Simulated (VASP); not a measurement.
# BaO: input slips in a band-gap run and what they do

Aim: see how common mistakes in a band-structure run show up, on BaO. The starting structure is a cell with measured lattice constants from the literature and the atomic positions of a Crystallography Open Database entry. Cell and atoms stay as given unless a step says otherwise.

Main program and level: VASP 6.6.1; Kohn-Sham DFT with plane waves and PAW; LDA.

### 1. The structure

The structure is cubic, space group Fm-3m (No. 225). The conventional cell has a = 5.539 Å, b = 5.539 Å, c = 5.539 Å, α = 90.00°, β = 90.00°, γ = 90.00°. Ba has 6 O at 2.77 Å nearest. Nearest to O lie 6 Ba at 2.77 Å. Farther neighbours and most contacts between anions are not listed.

### 2. Reference bands

The input, INCAR:

```
SYSTEM = BaO
PREC = Accurate
ENCUT = 460
EDIFF = 1E-06
NELM = 100
ISMEAR = 0
SIGMA = 0.03
LREAL = .FALSE.
ALGO = Normal
GGA = CA
NBANDS = 20
LORBIT = 11
LWAVE = .FALSE.
LCHARG = .FALSE.
KPAR = 4
LASPH = .TRUE.
```

The input, POSCAR:

```
BaO
1.0
    0.0000000000      2.7695000000      2.7695000000
    2.7695000000      0.0000000000      2.7695000000
    2.7695000000      2.7695000000      0.0000000000
Ba O
1 1
Direct
    0.0000000000      0.0000000000      0.0000000000
    0.5000000000      0.5000000000      0.5000000000
```

The input, KPOINTS:

```
Automatic mesh
0
Gamma
6 6 6
0 0 0
```

The input, KPOINTS_OPT:

```
Line mode
10
Line-mode
Reciprocal
  0.00000000   0.00000000   0.00000000 GAMMA
  0.50000000   0.00000000   0.50000000 X

  0.50000000   0.00000000   0.50000000 X
  0.50000000   0.25000000   0.75000000 W

  0.50000000   0.25000000   0.75000000 W
  0.37500000   0.37500000   0.75000000 K

  0.37500000   0.37500000   0.75000000 K
  0.00000000   0.00000000   0.00000000 GAMMA

  0.00000000   0.00000000   0.00000000 GAMMA
  0.50000000   0.50000000   0.50000000 L

  0.50000000   0.50000000   0.50000000 L
  0.62500000   0.25000000   0.62500000 U

  0.62500000   0.25000000   0.62500000 U
  0.50000000   0.25000000   0.75000000 W

  0.50000000   0.25000000   0.75000000 W
  0.50000000   0.50000000   0.50000000 L

  0.50000000   0.50000000   0.50000000 L
  0.37500000   0.37500000   0.75000000 K

  0.62500000   0.25000000   0.62500000 U
  0.50000000   0.00000000   0.50000000 X
```

The projector-augmented-wave data sets are Ba_sv and O (LDA family, release 64).

On the command line:

```bash
mpirun -np 4 vasp_std
```

The program printed:

```text
[banner, memory and clock lines left out]
running    4 mpi-ranks, on    1 nodes
 distrk:  each k-point on    1 cores,    4 groups
 distr:  one band on    1 cores,    1 groups

 POSCAR found type information on POSCAR BaO
 POSCAR found :  2 types and       2 ions
 LDA part: xc-table for (Slater(with rela. corr.)+CA(PZ))
 , standard interpolation
 POSCAR, INCAR and KPOINTS ok, starting setup
 FFT: planning ... GRIDC
 FFT: planning ... GRID_SOFT
 FFT: planning ... GRID
 WAVECAR not read
 entering main loop
       N       E                     dE             d eps       ncg     rms          rms(c)
DAV:   1     0.658620944095E+02    0.65862E+02   -0.70082E+03   640   0.680E+02
DAV:   2    -0.122061438557E+02   -0.78068E+02   -0.72628E+02   840   0.168E+02
DAV:   3    -0.156376827335E+02   -0.34315E+01   -0.33975E+01   848   0.296E+01
DAV:   4    -0.156673472692E+02   -0.29665E-01   -0.29658E-01   752   0.270E+00
DAV:   5    -0.156677731116E+02   -0.42584E-03   -0.42584E-03   776   0.274E-01    0.935E+00
DAV:   6    -0.134451232209E+02    0.22226E+01   -0.45063E+00   696   0.160E+01    0.631E+00
DAV:   7    -0.131696564817E+02    0.27547E+00   -0.39891E-01   744   0.450E+00    0.229E+00
DAV:   8    -0.131061183663E+02    0.63538E-01   -0.12711E-01   784   0.253E+00    0.495E-01
DAV:   9    -0.131034988265E+02    0.26195E-02   -0.63212E-03   788   0.620E-01    0.192E-01
DAV:  10    -0.131035204400E+02   -0.21614E-04   -0.12168E-03   704   0.225E-01    0.890E-02
DAV:  11    -0.131034786492E+02    0.41791E-04   -0.22832E-04   732   0.102E-01    0.300E-02
DAV:  12    -0.131034717185E+02    0.69306E-05   -0.13991E-05   740   0.238E-02    0.738E-03
DAV:  13    -0.131034707069E+02    0.10117E-05   -0.15339E-06   736   0.922E-03    0.132E-03
DAV:  14    -0.131034707460E+02   -0.39147E-07   -0.14714E-07   392   0.270E-03
   1 F= -.13103471E+02 E0= -.13103471E+02  d E =-.256576E-11
 Start KPOINTS_OPT (optional k-point list driver)
k-point batch [1-16\100]
       N       E                     dE             ncg
DAV:   1    -0.801683032133E+03   -0.67680E+04      640
DAV:   2    -0.193060491589E+04   -0.11289E+04      828
DAV:   3    -0.197588183204E+04   -0.45277E+02      824
DAV:   4    -0.197638980037E+04   -0.50797E+00      784
DAV:   5    -0.197639701864E+04   -0.72183E-02      776
DAV:   6    -0.197639715423E+04   -0.13559E-03      808
DAV:   7    -0.197639715730E+04   -0.30691E-05      728
DAV:   8    -0.197639715739E+04   -0.84005E-07      500
[...]
k-point batch [97-100\100]
       N       E                     dE             ncg
DAV:   1     0.650614617483E+04   -0.26910E+04      160
DAV:   2     0.623025486777E+04   -0.27589E+03      188
DAV:   3     0.621806823850E+04   -0.12187E+02      216
DAV:   4     0.621798601666E+04   -0.82222E-01      204
DAV:   5     0.621798532011E+04   -0.69654E-03      200
DAV:   6     0.621798531191E+04   -0.82057E-05      200
DAV:   7     0.621798531181E+04   -0.10289E-06      168
```

Elapsed: 12 s, on 4 MPI ranks of AMD EPYC 9R14 (Zen 4), shared host; peak memory 0.5 GiB.

The logs omit lines about the potential files and the build; timing stands in the text.

OUTCAR, selected parts (step 2):

```text
ion  position               nearest neighbor table
   1  0.000  0.000  0.000-   2 2.77   2 2.77   2 2.77   2 2.77   2 2.77   2 2.77
   2  0.500  0.500  0.500-   1 2.77   1 2.77   1 2.77   1 2.77   1 2.77   1 2.77

  LATTYP: Found a face centered cubic cell.
 ALAT       =     5.5390000000

 Subroutine GETGRP returns: Found 48 space group operations
 (whereof 48 operations were pure point group operations)

The static configuration has the point symmetry O_h .

 Found     16 irreducible k-points:

   k-points           NKPTS =     16   k-points in BZ     NKDIM =     16   number of bands    NBANDS=     20

   dimension x,y,z NGX =    28 NGY =   28 NGZ =   28
   dimension x,y,z NGXF=    56 NGYF=   56 NGZF=   56

   ENCUT  =  460.0 eV  33.81 Ry    5.81 a.u.   6.85  6.85  6.85*2*pi/ulx,y,z

   NELECT =      16.0000    total number of electrons

 k-points in reciprocal lattice and weights: Automatic mesh
   0.00000000  0.00000000  0.00000000       0.005
   0.16666667  0.00000000  0.00000000       0.037
   0.33333333  0.00000000  0.00000000       0.037
   0.50000000  0.00000000  0.00000000       0.019
   0.16666667  0.16666667  0.00000000       0.028
   0.33333333  0.16666667  0.00000000       0.111
   0.50000000  0.16666667  0.00000000       0.111
  -0.33333333  0.16666667  0.00000000       0.111
  -0.16666667  0.16666667  0.00000000       0.056
[...]
-0.33333333  0.33333333  0.16666667       0.111
  -0.33333333  0.50000000  0.16666667       0.056

 average (electrostatic) potential at core
       1 -35.2372       2 -72.0477

 E-fermi :   1.6605

 k-point     1 :       0.0000    0.0000    0.0000
  band No.  band energies     occupation
    ...
      4      -8.7264      2.00000
      5      -8.7264      2.00000
      6       1.1693      2.00000
      7       1.1693      2.00000
      8       1.1693      2.00000
      9       4.8596      0.00000
     10       6.1362      0.00000
     11       6.1362      0.00000
     12       6.1362      0.00000
     13       8.4507      0.00000
    ...

 k-point     2 :       0.1667    0.0000    0.0000
  band No.  band energies     occupation
    ...
      4      -8.7586      2.00000
      5      -8.7586      2.00000
      6       0.6027      2.00000
      7       0.8311      2.00000
      8       0.8311      2.00000
      9       5.7993      0.00000
     10       6.1138      0.00000
     11       6.6500      0.00000
     12       6.6500      0.00000
     13       9.1391      0.00000
    ...

 k-point     3 :       0.3333    0.0000    0.0000
  band No.  band energies     occupation
    ...
      4      -8.8207      2.00000
      5      -8.8207      2.00000
      6      -0.2124      2.00000
      7       0.2628      2.00000
      8       0.2628      2.00000
      9       6.0509      0.00000
     10       7.8900      0.00000
     11       7.8900      0.00000
     12       8.2461      0.00000
     13      10.6815      0.00000
    ...

  Total       -0.7669393     -0.7669393     -0.7669393      0.0000000      0.0000000     -0.0000000
  in kB      -28.9226098    -28.9226098    -28.9226098      0.0000000      0.0000000     -0.0000000
  external PRESSURE =     -28.9226098 kB  Pullay stress =       0.0000000 kB

  energy-cutoff  :      460.00
  volume of cell :       42.48
      direct lattice vectors                 reciprocal lattice vectors
     0.000000000  2.769500000  2.769500000    -0.180538003  0.180538003  0.180538003
     2.769500000  0.000000000  2.769500000     0.180538003 -0.180538003  0.180538003
     2.769500000  2.769500000  0.000000000     0.180538003  0.180538003 -0.180538003

 POSITION                                       TOTAL-FORCE (eV/Angst)
 -----------------------------------------------------------------------------------
      0.00000      0.00000      0.00000        -0.000000     -0.000000     -0.000000
      2.76950      2.76950      2.76950         0.000000      0.000000      0.000000
 -----------------------------------------------------------------------------------
    total drift:                                0.000000      0.000000      0.000000

  FREE ENERGIE OF THE ION-ELECTRON SYSTEM (eV)
  ---------------------------------------------------
  free  energy   TOTEN  =       -13.1034707460 eV

  energy  without entropy=      -13.1034707460  energy(sigma->0) =      -13.10347075

 total charge
# of ion       s       p       d       tot
------------------------------------------
    1        2.016   5.611   0.343   7.970
    2        1.555   3.359   0.000   4.915
--------------------------------------------------
tot          3.571   8.970   0.343  12.884

[... 3 further parts left out ...]
```

At this level the cell is under a tension of 2.9 GPa, so at these settings it is away from equilibrium.

The reference gap is 1.826 eV.

### 3. Bands with too few electronic steps

A slip made on purpose: too few electronic steps. Against step 2 the input has NELM = 4.

INCAR: that of step 2 with these lines changed.

```diff
@@ -4,3 +4,3 @@
 EDIFF = 1E-06
-NELM = 100
+NELM = 4
 ISMEAR = 0
```

POSCAR is that of step 2.

KPOINTS is that of step 2.

KPOINTS_OPT is that of step 2.

On the command line:

```bash
mpirun -np 4 vasp_std
```

The program printed:

```text
[... set-up lines as in an earlier step ...]
 entering main loop
       N       E                     dE             d eps       ncg     rms          rms(c)
[... 4 cycles as in an earlier step ...]
 -----------------------------------------------------------------------------
|                                                                             |
|           W    W    AA    RRRRR   N    N  II  N    N   GGGG   !!!           |
|           W    W   A  A   R    R  NN   N  II  NN   N  G    G  !!!           |
|           W    W  A    A  R    R  N N  N  II  N N  N  G       !!!           |
|           W WW W  AAAAAA  RRRRR   N  N N  II  N  N N  G  GGG   !            |
|           WW  WW  A    A  R   R   N   NN  II  N   NN  G    G                |
|           W    W  A    A  R    R  N    N  II  N    N   GGGG   !!!           |
|                                                                             |
|     The electronic self-consistency was not achieved in the given           |
|     number of steps (NELM). The forces and other quantities evaluated       |
|     might not be reliable so examine the results carefully. If you find     |
|     spurious results, we suggest increasing NELM, if you were close to      |
|     convergence or switching to a different ALGO or adjusting the           |
|     density mixing parameters otherwise.                                    |
|                                                                             |
 -----------------------------------------------------------------------------

   1 F= -.15667347E+02 E0= -.15667347E+02  d E =-.457775E-19
 Start KPOINTS_OPT (optional k-point list driver)
k-point batch [1-16\100]
       N       E                     dE             ncg
DAV:   1    -0.770958921825E+03   -0.67373E+04      640
DAV:   2    -0.187804437077E+04   -0.11071E+04      828
DAV:   3    -0.192240814794E+04   -0.44364E+02      832
DAV:   4    -0.192290272264E+04   -0.49457E+00      800
[...]
k-point batch [97-100\100]
       N       E                     dE             ncg
DAV:   1     0.651285822464E+04   -0.26842E+04      160
DAV:   2     0.624327637863E+04   -0.26958E+03      192
DAV:   3     0.623176157917E+04   -0.11515E+02      220
DAV:   4     0.623168737680E+04   -0.74202E-01      200
```

Run time: 7 s. Hardware: 4 MPI ranks; peak memory 0.49 GiB.

From OUTCAR (step 3):

```text
  Total       23.8660872     23.8660872     23.8660872     -0.0000000      0.0000000     -0.0000000
  in kB      900.0314851    900.0314851    900.0314851     -0.0000000      0.0000000     -0.0000000
  external PRESSURE =     900.0314851 kB  Pullay stress =       0.0000000 kB

 POSITION                                       TOTAL-FORCE (eV/Angst)
 -----------------------------------------------------------------------------------
      0.00000      0.00000      0.00000         0.000000     -0.000000      0.000000
      2.76950      2.76950      2.76950        -0.000000      0.000000     -0.000000
 -----------------------------------------------------------------------------------
    total drift:                                0.000000      0.000000      0.000000

  FREE ENERGIE OF THE ION-ELECTRON SYSTEM (eV)
  ---------------------------------------------------
  free  energy   TOTEN  =       -15.6673472692 eV

  energy  without entropy=      -15.6673472692  energy(sigma->0) =      -15.66734727

[... 2 parts as in an earlier step ...]

[... 1 further part left out ...]
[key lines of the parts left out:]
E-fermi :  -1.3310
```

The electronic loop didn't reach EDIFF within its 4 cycles (NELM).

### 4. Bands with a fixed density without a density file

A slip made on purpose: a fixed density without a density file. Against step 2 the input has ICHARG = 11 (also changed: NELM).

INCAR: that of step 3 with these lines changed.

```diff
@@ -4,3 +4,3 @@
 EDIFF = 1E-06
-NELM = 4
+NELM = 60
 ISMEAR = 0
@@ -16 +16,2 @@
 LASPH = .TRUE.
+ICHARG = 11
```

POSCAR is that of step 3.

KPOINTS is that of step 3.

KPOINTS_OPT is that of step 3.

On the command line:

```bash
mpirun -np 4 vasp_std
```

The program printed:

```text
[banner, memory and clock lines left out]
running    4 mpi-ranks, on    1 nodes
[...]
LDA part: xc-table for (Slater(with rela. corr.)+CA(PZ))
 , standard interpolation
 POSCAR, INCAR and KPOINTS ok, starting setup
[...]
WARNING: CHGCAR is incomplete
|                                                                             |
|     EEEEEEE  RRRRRR   RRRRRR   OOOOOOO  RRRRRR      ###     ###     ###     |
|     E        R     R  R     R  O     O  R     R     ###     ###     ###     |
|     E        R     R  R     R  O     O  R     R     ###     ###     ###     |
|     EEEEE    RRRRRR   RRRRRR   O     O  RRRRRR       #       #       #      |
|     E        R   R    R   R    O     O  R   R                               |
|     E        R    R   R    R   O     O  R    R      ###     ###     ###     |
|     EEEEEEE  R     R  R     R  OOOOOOO  R     R     ###     ###     ###     |
|                                                                             |
|     ERROR: charge density could not be read from file CHGCAR for            |
|     ICHARG>10                                                               |
|                                                                             |
|       ---->  I REFUSE TO CONTINUE WITH THIS SICK JOB ... BYE!!! <----       |
|                                                                             |

1
1
1
1
```

It took 5.4 s on 4 MPI ranks.

VASP stopped with this message: “ERROR: charge density could not be read from file CHGCAR for ICHARG>10”.

### 5. Bands with no empty bands

A slip made on purpose: no empty bands. Against step 2 the input has NBANDS = 8 and no band path (also changed: NELM).

INCAR: that of step 4 with these lines changed.

```diff
@@ -10,3 +10,3 @@
 GGA = CA
-NBANDS = 20
+NBANDS = 8
 LORBIT = 11
@@ -16,2 +16 @@
 LASPH = .TRUE.
-ICHARG = 11
```

POSCAR is that of step 4.

KPOINTS is that of step 4.

On the command line:

```bash
mpirun -np 4 vasp_std
```

The program printed:

```text
[... set-up lines as in an earlier step ...]
 entering main loop
       N       E                     dE             d eps       ncg     rms          rms(c)
DAV:   1     0.104054532348E+03    0.10405E+03   -0.80239E+03   256   0.169E+03
DAV:   2    -0.141406400917E+02   -0.11820E+03   -0.11820E+03   488   0.289E+02
DAV:   3    -0.156436500759E+02   -0.15030E+01   -0.15030E+01   256   0.503E+01
DAV:   4    -0.156676334170E+02   -0.23983E-01   -0.23983E-01   376   0.493E+00
[...]
DAV:  12    -0.131034725108E+02   -0.71713E-05   -0.69524E-05   376   0.770E-02    0.859E-03
DAV:  13    -0.131034707209E+02    0.17899E-05   -0.10645E-05   352   0.239E-02    0.184E-03
DAV:  14    -0.131034707259E+02   -0.50011E-08   -0.13439E-07   128   0.476E-03
 -----------------------------------------------------------------------------
|                                                                             |
|           W    W    AA    RRRRR   N    N  II  N    N   GGGG   !!!           |
|           W    W   A  A   R    R  NN   N  II  NN   N  G    G  !!!           |
|           W    W  A    A  R    R  N N  N  II  N N  N  G       !!!           |
|           W WW W  AAAAAA  RRRRR   N  N N  II  N  N N  G  GGG   !            |
|           WW  WW  A    A  R   R   N   NN  II  N   NN  G    G                |
|           W    W  A    A  R    R  N    N  II  N    N   GGGG   !!!           |
|                                                                             |
|     Your highest band is occupied at some k-points! Unless you are          |
|     performing a calculation for an insulator or semiconductor, without     |
|     unoccupied bands, you have included TOO FEW BANDS!! Please increase     |
|     the parameter NBANDS in file INCAR to ensure that the highest band      |
|     is unoccupied at all k-points. It is always recommended to include      |
|     a few unoccupied bands to accelerate the convergence of                 |
|     molecular-dynamics runs (even for insulators or semiconductors),        |
|     since the presence of unoccupied bands improves wavefunction            |
|     prediction and helps to suppress 'band-crossings'.                      |
|                                                                             |
 -----------------------------------------------------------------------------

   1 F= -.13103471E+02 E0= -.13103471E+02  d E =-.107251E-16
```

Run time: 3.4 s. Hardware: 4 MPI ranks; peak memory 0.43 GiB.

[end of part 1 of 2]

[Lines on the potential files, build, host, timing and source positions are cut from VASP's logs without a mark.]

[Logs are printed without paths, hosts, clocks, repeated set-up lines and the standing remarks that a program may print on its own settings, such as how far it seeks lower states.]

[Hosts, paths, dates, database ids (printed as entryN), source tags and the programs' standing remarks are cut or masked in the printed files.]
